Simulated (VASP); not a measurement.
Data:

```yaml
crystal:
  lattice:
    - [2.93409, 0.00000, 0.00000]
    - [0.00000, 2.93409, 0.00000]
    - [0.00000, 0.00000, 2.93409]
  atoms:
    - { symbol: Ti, position: [0.00000, 0.00000, 0.00000] }
    - { symbol: Co, position: [0.50000, 0.50000, 0.50000] }
```

These are PBE GGA with D3 dispersion (zero damping), VASP's PBE PAW potentials (set 64) (plane waves; VASP 6.6.1) values and carry that method's errors. Run with 520 eV cut-off, 12×12×12 Γ-centred mesh, first-order Methfessel-Paxton smearing of 0.10 eV, potentials Ti_sv Co.

Problem. Give the energy at these volumes per atom, relative to the lowest: 11.89, 12.27, 12.65, 13.03, 13.41 Å³.

Solution. 28.7, 6.5, 0.0, 7.1, 25.8 meV/atom. A third-order Birch-Murnaghan fit gives B0 = 191 GPa and B0′ = 4.0.

Measured: bulk modulus 154 GPa (computed value off by +24.1 %), a 2.995 Å (computed value off by -2.0 %), as given by Yamada et al., (2019), arXiv:1910.09660. The calculation is for a static lattice, while the measured bulk modulus, a hold thermal and zero-point effects, which are part of the difference.

The compound is TiCo in the CsCl type structure. It was relaxed first, which changed the volume by -6 %. The run is not spin-polarised, so no magnetic state was tried.
